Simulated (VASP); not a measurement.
# Si (P6_3/mmc) in VASP: a series of runs, part 2 of 2

VASP 6.6.1. The steps go on from the part before.

### Step 4. Single point, PBE

INCAR reads:

```
  PREC = Accurate
  ENCUT = 520
  EDIFF = 1E-6
  ISMEAR = 0
  SIGMA = 0.02
  LREAL = Auto
  LASPH = True
  NELM = 100
  ALGO = Normal
  ISIF = 2
  LWAVE = False
  LCHARG = True
  GGA = PE
  LELF = True
  LVHAR = True
  NBANDS = 96
```

KPOINTS reads:

```
Automatic mesh
0
Gamma
  2 2 2
  0.5 0.5 0.5
```

POSCAR reads:

```
Si
1.0
   -5.7769209523      3.3353068668     -6.3650227274
    5.7769209522      3.3353068669     -6.3650227274
    0.0000000001     -6.6706137337     -6.3650227274
Si
36
Direct
    0.4234674644      0.0901341310      0.4234674644
    0.7568007977      0.0901341310      0.0901341310
    0.0901341310      0.4234674644      0.4234674644
    0.7568007977      0.7568007977      0.4234674644
    0.4234674644      0.4234674644      0.0901341310
    0.0901341310      0.0901341310      0.7568007977
    0.7568007977      0.4234674644      0.7568007977
    0.0901341310      0.7568007977      0.0901341310
    0.4234674644      0.7568007977      0.7568007977
    0.0345785755      0.0345785755      0.3679119088
    0.3679119088      0.0345785755      0.0345785755
    0.7012452421      0.3679119088      0.3679119088
    0.3679119088      0.7012452421      0.3679119088
    0.0345785755      0.3679119088      0.0345785755
    0.7012452421      0.0345785755      0.7012452421
    0.3679119088      0.3679119088      0.7012452421
    0.7012452421      0.7012452421      0.0345785755
    0.0345785755      0.7012452421      0.7012452421
    0.2987547579      0.9654214245      0.2987547579
    0.6320880912      0.9654214245      0.9654214245
    0.9654214245      0.2987547579      0.2987547579
    0.6320880912      0.6320880912      0.2987547579
    0.2987547579      0.2987547579      0.9654214245
    0.9654214245      0.9654214245      0.6320880912
    0.6320880912      0.2987547579      0.6320880912
    0.9654214245      0.6320880912      0.9654214245
    0.2987547579      0.6320880912      0.6320880912
    0.9098658690      0.9098658690      0.2431992023
    0.2431992023      0.9098658690      0.9098658690
    0.5765325356      0.2431992023      0.2431992023
    0.2431992023      0.5765325356      0.2431992023
    0.9098658690      0.2431992023      0.9098658690
    0.5765325356      0.9098658690      0.5765325356
    0.2431992023      0.2431992023      0.5765325356
    0.5765325356      0.5765325356      0.9098658690
    0.9098658690      0.5765325356      0.5765325356
```

Potentials or basis: VASP PAW PBE potentials, release 64 (Si).

Run with:

```console
> cat potpaw_PBE.64/Si/POTCAR > POTCAR
> mpirun -np 1 vasp_std > vasp.out
```

OUTCAR:

```text
PREC = Accurate
   ENCUT = 520
   EDIFF = 1E-6
   ISMEAR = 0
   LREAL = Auto
   LASPH = True
   NELM = 100
   ISIF = 2
   GGA = PE

 ion  position               nearest neighbor table
   1  0.423  0.090  0.423-  33 2.36  30 2.36  34 2.36  19 2.38
   2  0.757  0.090  0.090-  32 2.36  28 2.36  30 2.36  20 2.38
   3  0.090  0.423  0.423-  36 2.36  31 2.36  34 2.36  21 2.38
   4  0.757  0.757  0.423-  36 2.36  33 2.36  28 2.36  22 2.38
   5  0.423  0.423  0.090-  35 2.36  30 2.36  31 2.36  23 2.38
   6  0.090  0.090  0.757-  29 2.36  32 2.36  34 2.36  24 2.38
[... 28 lines left out ...]
  35  0.577  0.577  0.910-   5 2.36   9 2.36   7 2.36  17 2.38
  36  0.910  0.577  0.577-   3 2.36   7 2.36   4 2.36  18 2.38

  LATTYP: Found a trigonal (rhomboedric) cell.
 ALAT       =     9.2201194084
 COS(alpha) =     0.2148552077

  Lattice vectors:

 A1 = (  -5.7769209523,   3.3353068668,  -6.3650227274)
 A2 = (   5.7769209522,   3.3353068669,  -6.3650227274)
 A3 = (   0.0000000001,  -6.6706137337,  -6.3650227274)

Analysis of symmetry for initial positions (statically):
[... 270 lines left out ...]

 k-point     2 :      -0.2500    0.2500    0.2500
  band No.  band energies     occupation
      1      -5.8692      2.00000
      2      -5.3482      2.00000
      3      -5.0800      2.00000
      4      -5.0800      2.00000
      5      -4.8514      2.00000
      6      -4.1609      2.00000
[... 76 lines left out ...]
     83       7.9959      0.00000
     84       7.9959      0.00000
 [bands above 84 left out]

------------------------ aborting loop because EDIFF is reached ----------------------------------------

  FORCE on cell =-STRESS in cart. coord.  units (eV):
  Direction    XX          YY          ZZ          XY          YZ          ZX
  --------------------------------------------------------------------------------------
  -------------------------------------------------------------------------------------
  Total        0.1489739      0.1489739     -0.3021826     -0.0000000      0.0000000      0.0000000
  in kB        0.3243676      0.3243676     -0.6579555     -0.0000000      0.0000000      0.0000000
  external PRESSURE =      -0.0030735 kB  Pullay stress =       0.0000000 kB

 VOLUME and BASIS-vectors are now :
 -----------------------------------------------------------------------------
  energy-cutoff  :      520.00
  volume of cell :      735.84
      direct lattice vectors                 reciprocal lattice vectors
    -5.776920952  3.335306867 -6.365022727    -0.086551297  0.049970415 -0.052369543
     5.776920952  3.335306867 -6.365022727     0.086551297  0.049970415 -0.052369543
     0.000000000 -6.670613734 -6.365022727     0.000000000 -0.099940829 -0.052369543

 POSITION                                       TOTAL-FORCE (eV/Angst)
 -----------------------------------------------------------------------------------
     -1.92564     -1.11177     -5.96447         0.000000      0.000000     -0.009732
     -3.85128      2.22354     -5.96447         0.000000      0.000000     -0.009732
      1.92564     -1.11177     -5.96447         0.000000      0.000000     -0.009732
     -0.00000      2.22354    -12.32949         0.000000      0.000000     -0.009732
     -0.00000      2.22354     -5.96447         0.000000      0.000000     -0.009732
      0.00000     -4.44708     -5.96447         0.000000      0.000000     -0.009732
[... 28 lines left out ...]
      0.00000     -2.22354    -13.13060        -0.000000     -0.000000      0.009732
     -1.92564      1.11177    -13.13060        -0.000000     -0.000000      0.009732
 -----------------------------------------------------------------------------------
    total drift:                                0.000000      0.000000      0.000000

  FREE ENERGIE OF THE ION-ELECTRON SYSTEM (eV)
  ---------------------------------------------------
  free  energy   TOTEN  =      -194.6762192283 eV

  energy  without entropy=     -194.6762192283  energy(sigma->0) =     -194.67621923
```

OSZICAR:

```text
N       E                     dE             d eps       ncg     rms          rms(c)
DAV:   1     0.379118075617E+03    0.37912E+03   -0.55028E+04   384   0.124E+03
DAV:   2    -0.160070161317E+03   -0.53919E+03   -0.51035E+03   456   0.182E+02
DAV:   3    -0.196943914551E+03   -0.36874E+02   -0.36240E+02   488   0.418E+01
DAV:   4    -0.197771509590E+03   -0.82760E+00   -0.82241E+00   464   0.765E+00
DAV:   5    -0.197798732376E+03   -0.27223E-01   -0.27183E-01   472   0.135E+00    0.202E+01
DAV:   6    -0.195650444844E+03    0.21483E+01   -0.11548E+00   448   0.220E+00    0.124E+01
DAV:   7    -0.194650841127E+03    0.99960E+00   -0.25141E+00   424   0.335E+00    0.726E-01
DAV:   8    -0.194671109125E+03   -0.20268E-01   -0.14765E-01   448   0.910E-01    0.289E-01
DAV:   9    -0.194674540374E+03   -0.34312E-02   -0.66001E-03   496   0.215E-01    0.261E-01
DAV:  10    -0.194676214949E+03   -0.16746E-02   -0.27628E-03   416   0.124E-01    0.101E-01
DAV:  11    -0.194676197661E+03    0.17288E-04   -0.43655E-05   480   0.178E-02    0.330E-02
DAV:  12    -0.194676221585E+03   -0.23924E-04   -0.30504E-05   424   0.139E-02    0.226E-02
DAV:  13    -0.194676218853E+03    0.27319E-05   -0.79161E-06   448   0.655E-03    0.166E-03
DAV:  14    -0.194676219228E+03   -0.37525E-06   -0.33574E-07   280   0.150E-03
   1 F= -.19467622E+03 E0= -.19467622E+03  d E =-.122240E-15
```

stdout:

```text
POSCAR found type information on POSCAR Si
 POSCAR found :  1 types and      36 ions
 scaLAPACK will be used
 LDA part: xc-table for (Slater+PW92), standard interpolation
 POSCAR, INCAR and KPOINTS ok, starting setup
 FFT: planning ... GRIDC
 FFT: planning ... GRID_SOFT
 FFT: planning ... GRID
 WAVECAR not read
 entering main loop
```

Wall time 2.7 min (1 thread of Intel Xeon Platinum 8559C (Emerald Rapids), shared host); peak memory 0.66 GiB.

What came out:

```
Free energy            : -194.6762 eV
Pressure               : 0.0 GPa
Largest force          : 0.010 eV/Å
Band gap on the k mesh : 0.98 eV
```

Forces on the atoms (eV/Å):
```
Si   0.000  0.000 -0.010
Si   0.000  0.000 -0.010
Si   0.000  0.000 -0.010
Si   0.000  0.000 -0.010
Si   0.000  0.000 -0.010
Si   0.000  0.000 -0.010
Si   0.000  0.000 -0.010
Si   0.000  0.000 -0.010
Si   0.000  0.000 -0.010
Si   0.000  0.000 -0.003
Si   0.000  0.000 -0.003
Si   0.000  0.000 -0.003
Si   0.000  0.000 -0.003
Si   0.000  0.000 -0.003
Si   0.000  0.000 -0.003
Si   0.000  0.000 -0.003
Si   0.000  0.000 -0.003
Si   0.000  0.000 -0.003
Si   0.000  0.000  0.003
Si   0.000  0.000  0.003
Si   0.000  0.000  0.003
Si   0.000  0.000  0.003
Si   0.000  0.000  0.003
Si   0.000  0.000  0.003
Si   0.000  0.000  0.003
Si   0.000  0.000  0.003
Si   0.000  0.000  0.003
Si   0.000  0.000  0.010
Si   0.000  0.000  0.010
Si   0.000  0.000  0.010
Si   0.000  0.000  0.010
Si   0.000  0.000  0.010
Si   0.000  0.000  0.010
Si   0.000  0.000  0.010
Si   0.000  0.000  0.010
Si   0.000  0.000  0.010
```

Levels at points of the mesh, in eV from the valence-band top:
```csv
k point,band 69,band 70,band 71,band 72,band 73,band 74,band 75,band 76
"(0.25, 0.25, 0.25)",-0.87,-0.87,0.00,0.00,1.09,1.09,1.09,1.22
```

### Step 5. Overview

| cell | k mesh | smearing | gap on the mesh (eV) | pressure (GPa) | largest force (eV/Å) |
| --- | --- | --- | --- | --- | --- |
| a = 3.851, b = 3.851, c = 6.365 Å, angles 90.0, 90.0, 120.0°, 4 atoms | 6 × 6 × 4 | gaussian 0.05 eV | 0.45 | 0.0 | 0.01 |
| a = 9.992 Å, angles 83.8°, 48 atoms | 3 × 3 × 3 | gaussian 0.02 eV | 0.45 | -0.1 | - |
| a = 9.220 Å, angles 77.6°, 36 atoms | 2 × 2 × 2, shifted | gaussian 0.02 eV | 0.98 | 0.0 | 0.01 |

Alike in all rows: task single point; level PBE; potentials or basis VASP PAW PBE potentials, release 64 (Si); no spin polarisation; cutoff (eV) 520.

Total energies depend on the potentials used, so only differences within one code and one set of settings carry meaning.
